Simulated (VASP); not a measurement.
# Core-hole spectrum of BaTiO3

Aim: an X-ray absorption edge of BaTiO3 by the supercell core-hole method. The cell has space group P4mm. The start is a cell from a database of measured crystal structures.

Program: VASP 6.6.1. Level of theory: PBE, no spin polarisation; plane waves and PAW (Ti_sv, Ba_sv_GW, Ti_sv, O), in the first sound run; inputs show where later runs differ. Results are calculated unless marked as measured.

The database entry behind the starting cell differs from later determinations by our own check (c/a about 0.6 % short), so it need not match the best structure at ambient conditions.

### 1. The starting structure

It takes space group P4mm (No. 99, tetragonal). The conventional cell has a = 4.000 Å, b = 4.000 Å, c = 4.018 Å, α = 90.00°, β = 90.00°, γ = 90.00°. Nearest to Ti lie 6 O at 1.89 to 2.13 Å. Nearest to Ba lie 12 O at 2.79 to 2.88 Å. O has 2 Ti at 2.00 Å and 4 Ba at 2.79 to 2.88 Å nearest. O has 2 Ti at 1.89 to 2.13 Å and 4 Ba at 2.83 Å nearest. Farther neighbours and most contacts between anions are not listed.

Structure file:

```cif
data_structure
_symmetry_space_group_name_H-M 'P 1'
_symmetry_Int_Tables_number 1
_cell_length_a 5.6566
_cell_length_b 5.6566
_cell_length_c 5.6695
_cell_angle_alpha 119.925
_cell_angle_beta 119.925
_cell_angle_gamma 90.000
_cell_volume 128.56
loop_
_atom_site_label
_atom_site_type_symbol
_atom_site_fract_x
_atom_site_fract_y
_atom_site_fract_z
_atom_site_occupancy
Ti1 Ti 0.74500 0.24500 0.49000 1
Ba2 Ba 0.50000 0.50000 0.00000 1
Ba3 Ba 0.00000 0.00000 0.00000 1
Ti4 Ti 0.24500 0.74500 0.49000 1
O5 O 0.00850 0.50850 0.51700 1
O6 O 0.50850 0.00850 0.51700 1
O7 O 0.50850 0.50850 0.51700 1
O8 O 0.00850 0.00850 0.51700 1
O9 O 0.50950 0.00950 0.01900 1
O10 O 0.00950 0.50950 0.01900 1
```

### 2. Supercell without a hole

The cell without a hole gives, with ICORELEVEL = 1, the Kohn-Sham core levels of the initial state. It is a supercell, which puts a hole 5.7 Å from its nearest image.

The input, INCAR:

```
SYSTEM = BaTiO3
PREC = Accurate
ENCUT = 400
EDIFF = 1E-05
NELM = 100
ISMEAR = 0
SIGMA = 0.05
LREAL = .FALSE.
ALGO = Normal
GGA = PE
NBANDS = 50
LASPH = .TRUE.
LWAVE = .FALSE.
LCHARG = .FALSE.
KPAR = 2
NCORE = 4
ICORELEVEL = 1
```

The input, POSCAR:

```
BaTiO3
1.0
   -3.9998000000      3.9998000000      0.0000000000
   -3.9998000000     -3.9998000000      0.0000000000
    3.9998000000      0.0000000000      4.0180000000
Ti Ba Ti O
1 2 1 6
Direct
    0.7450000000      0.2450000000      0.4900000000
    0.5000000000      0.5000000000      0.0000000000
    0.0000000000      0.0000000000      0.0000000000
    0.2450000000      0.7450000000      0.4900000000
    0.0085000000      0.5085000000      0.5170000000
    0.5085000000      0.0085000000      0.5170000000
    0.5085000000      0.5085000000      0.5170000000
    0.0085000000      0.0085000000      0.5170000000
    0.5095000000      0.0095000000      0.0190000000
    0.0095000000      0.5095000000      0.0190000000
```

The input, KPOINTS:

```
Automatic mesh
0
Gamma
3 3 3
0 0 0
```

Potentials, in the order of the species: Ti_sv, Ba_sv_GW, Ti_sv and O (PBE family, release 64).

Started as:

```
$ mpirun -np 8 vasp_std
```

Log:

```text
[banner, memory and clock lines left out]
running    8 mpi-ranks, on    1 nodes
 distrk:  each k-point on    4 cores,    2 groups
 distr:  one band on    4 cores,    1 groups

 POSCAR found type information on POSCAR TiBaTiO
 POSCAR found :  4 types and      10 ions
 LDA part: xc-table for (Slater+PW92), standard interpolation
 POSCAR, INCAR and KPOINTS ok, starting setup
 FFT: planning ... GRIDC
 FFT: planning ... GRID_SOFT
 FFT: planning ... GRID
 WAVECAR not read
 entering main loop
       N       E                     dE             d eps       ncg     rms          rms(c)
DAV:   1     0.120371041209E+04    0.12037E+04   -0.30769E+04   600   0.149E+03
DAV:   2     0.176598736838E+03   -0.10271E+04   -0.99780E+03   648   0.612E+02
DAV:   3    -0.822351904240E+02   -0.25883E+03   -0.24528E+03  1034   0.277E+02
DAV:   4    -0.104018958018E+03   -0.21784E+02   -0.21643E+02  1104   0.104E+02
DAV:   5    -0.105404590906E+03   -0.13856E+01   -0.13842E+01  1120   0.213E+01    0.324E+01
DAV:   6    -0.827277414192E+02    0.22677E+02   -0.11936E+02   948   0.748E+01    0.122E+01
DAV:   7    -0.833681274278E+02   -0.64039E+00   -0.25861E+01   982   0.340E+01    0.998E+00
DAV:   8    -0.832013757630E+02    0.16675E+00   -0.22483E+00  1040   0.995E+00    0.636E+00
DAV:   9    -0.830978777332E+02    0.10350E+00   -0.63739E-01   990   0.609E+00    0.181E+00
DAV:  10    -0.831140140523E+02   -0.16136E-01   -0.16712E-01  1024   0.236E+00    0.842E-01
DAV:  11    -0.831070645103E+02    0.69495E-02   -0.22832E-02  1032   0.102E+00    0.594E-01
DAV:  12    -0.831034216102E+02    0.36429E-02   -0.22933E-02   814   0.113E+00    0.102E-01
DAV:  13    -0.831032952171E+02    0.12639E-03   -0.31034E-03   976   0.458E-01    0.105E-01
DAV:  14    -0.831032336857E+02    0.61531E-04   -0.41433E-04   904   0.125E-01    0.617E-02
DAV:  15    -0.831032197943E+02    0.13891E-04   -0.24533E-04   808   0.108E-01    0.334E-02
DAV:  16    -0.831032258694E+02   -0.60751E-05   -0.45635E-05   688   0.596E-02
   1 F= -.83103226E+02 E0= -.83103226E+02  d E =-.442559E-19
```

The job ended after 8.8 s (8 MPI ranks of Intel Xeon 6975P-C (Granite Rapids), shared host; peak memory 1.2 GiB; 52 s of CPU time).

Lines that name or quote the potential files are left out of all logs, and their timing lines are given in words.

Parts of OUTCAR (step 2):

```text
ion  position               nearest neighbor table
   1  0.745  0.245  0.490-   9 1.89   6 2.00   7 2.00   8 2.00   5 2.00  10 2.13
   2  0.500  0.500  0.000-
   3  0.000  0.000  0.000-
   4  0.245  0.745  0.490-  10 1.89   6 2.00   7 2.00   8 2.00   5 2.00   9 2.13
   5  0.008  0.508  0.517-   1 2.00   4 2.00
   6  0.508  0.008  0.517-   1 2.00   4 2.00
   7  0.508  0.508  0.517-   1 2.00   4 2.00
   8  0.008  0.008  0.517-   1 2.00   4 2.00
   9  0.510  0.010  0.019-   1 1.89   4 2.13
  10  0.010  0.510  0.019-   4 1.89   1 2.13

  LATTYP: Found a body centered tetragonal cell.
 ALAT       =     5.6565714068
 C/A-ratio  =     1.4206485558

 Subroutine GETGRP returns: Found  8 space group operations
 (whereof  4 operations were pure point group operations)

The static configuration has the point symmetry C_2v.
 The point group associated with its full space group is C_4v.

 Found      6 irreducible k-points:

   k-points           NKPTS =      6   k-points in BZ     NKDIM =      6   number of bands    NBANDS=     50

   dimension x,y,z NGX =    40 NGY =   40 NGZ =   40
   dimension x,y,z NGXF=    80 NGYF=   80 NGZF=   80

   ENCUT  =  400.0 eV  29.40 Ry    5.42 a.u.   9.22  9.22  9.25*2*pi/ulx,y,z

   NELECT =      80.0000    total number of electrons

 k-points in reciprocal lattice and weights: Automatic mesh
   0.00000000  0.00000000  0.00000000       0.037
   0.33333333  0.00000000  0.00000000       0.296
   0.33333333  0.33333333  0.00000000       0.296
  -0.33333333  0.33333333  0.00000000       0.148
   0.00000000  0.00000000  0.33333333       0.074
   0.33333333  0.00000000  0.33333333       0.148

 the core state eigenenergies are
   1-  1s  -4857.2246  2s   -526.2680  2p   -433.5213
   2-  1s -37234.6831  2s  -5872.1767  2p  -5263.3840  3s  -1227.7052  3p  -1032.6389
       3d   -749.5929  4s   -228.8627  4p   -165.9728  4d    -74.7198
   3-  1s -37234.6831  2s  -5872.1767  2p  -5263.3840  3s  -1227.7052  3p  -1032.6389
       3d   -749.5929  4s   -228.8627  4p   -165.9728  4d    -74.7198
   4-  1s  -4857.2241  2s   -526.2677  2p   -433.5210
   5-  1s   -498.6771
   6-  1s   -498.6771
   7-  1s   -498.6771
   8-  1s   -498.6771
   9-  1s   -498.7709
  10-  1s   -498.7702

 E-fermi :   5.7364

 k-point     1 :       0.0000    0.0000    0.0000
  band No.  band energies     occupation
    ...
     36       5.1674      2.00000
     37       5.1674      2.00000
     38       5.3410      2.00000
     39       5.3410      2.00000
     40       5.4294      2.00000
     41       7.2326      0.00000
     42       7.4463      0.00000
     43       7.4463      0.00000
     44       9.4098      0.00000
     45       9.5087      0.00000
    ...

 k-point     2 :       0.3333    0.0000    0.0000
  band No.  band energies     occupation
    ...
     36       4.7784      2.00000
     37       4.8206      2.00000
     38       4.8411      2.00000
     39       4.8721      2.00000
     40       5.0699      2.00000
     41       8.0061      0.00000
     42       8.1168      0.00000
     43       8.1180      0.00000
     44       9.1089      0.00000
     45       9.1354      0.00000
    ...

 k-point     3 :       0.3333    0.3333    0.0000
  band No.  band energies     occupation
    ...
     36       4.3797      2.00000
     37       4.4507      2.00000
     38       4.4672      2.00000
     39       4.5518      2.00000
     40       5.0449      2.00000
     41       8.1950      0.00000
     42       8.5692      0.00000
     43       8.6849      0.00000
     44       8.9632      0.00000
     45       9.0078      0.00000
    ...

  Total       -1.9001712     -1.9001712     -1.1108245      0.0000000      0.0000000      0.0000000
  in kB      -23.6802805    -23.6802805    -13.8432969      0.0000000      0.0000000      0.0000000
  external PRESSURE =     -20.4012860 kB  Pullay stress =       0.0000000 kB

  energy-cutoff  :      400.00
  volume of cell :      128.56
      direct lattice vectors                 reciprocal lattice vectors
    -3.999800000  3.999800000  0.000000000    -0.125006250  0.125006250  0.124440020
    -3.999800000 -3.999800000  0.000000000    -0.125006250 -0.125006250  0.124440020
     3.999800000  0.000000000  4.018000000     0.000000000  0.000000000  0.248880040

 POSITION                                       TOTAL-FORCE (eV/Angst)
 -----------------------------------------------------------------------------------
     -1.99990      1.99990      1.96882         0.000000      0.000000     -0.160530
     -3.99980      0.00000      0.00000        -0.000000      0.000000      0.033376
      0.00000      0.00000      0.00000        -0.000000      0.000000      0.033376
     -1.99990     -1.99990      1.96882         0.000000      0.000000     -0.160748
      0.00000     -1.99990      2.07731         0.000022      0.000000     -0.087320
      0.00000      1.99990      2.07731        -0.000022      0.000000     -0.087320
     -1.99990      0.00000      2.07731        -0.000000      0.000022     -0.087320
      1.99990      0.00000      2.07731        -0.000000     -0.000022     -0.087320
     -1.99990      1.99990      0.07634         0.000000      0.000000      0.302138
     -1.99990     -1.99990      0.07634        -0.000000      0.000000      0.301667
 -----------------------------------------------------------------------------------
    total drift:                               -0.000009     -0.000000     -0.000152

  FREE ENERGIE OF THE ION-ELECTRON SYSTEM (eV)
  ---------------------------------------------------
  free  energy   TOTEN  =       -83.1032258694 eV

  energy  without entropy=      -83.1032258694  energy(sigma->0) =      -83.10322587

[... 3 further parts left out ...]
```

These are scalar-relativistic Kohn-Sham levels of the ground state, with no core hole, so they are not binding energies.

Numbers from this step:

* free energy (TOTEN): -83.1032 eV
* Fermi energy: 5.736 eV
* pressure: -2.040 GPa

The two shallowest core shells, for the first atom of each element alone. Core levels, by row:

| atom | shell | level below the valence-band top (eV) |
| --- | --- | --- |
| Ti1 | 2s | 531.7 |
| Ti1 | 2p | 439 |
| Ba2 | 4p | 171.4 |
| Ba2 | 4d | 80.15 |
| O5 | 1s | 504.1 |
| O9 | 1s | 504.2 |

(Continued in part 2 of 2.)

[Lines on the potential files, build, host, timing and source positions are cut from VASP's logs without a mark.]

[Logs are printed without paths, hosts, clocks, repeated set-up lines and the standing remarks that a program may print on its own settings, such as how far it seeks lower states.]

[Hosts, paths, dates, database ids (printed as entryN), source tags and the programs' standing remarks are cut or masked in the printed files.]
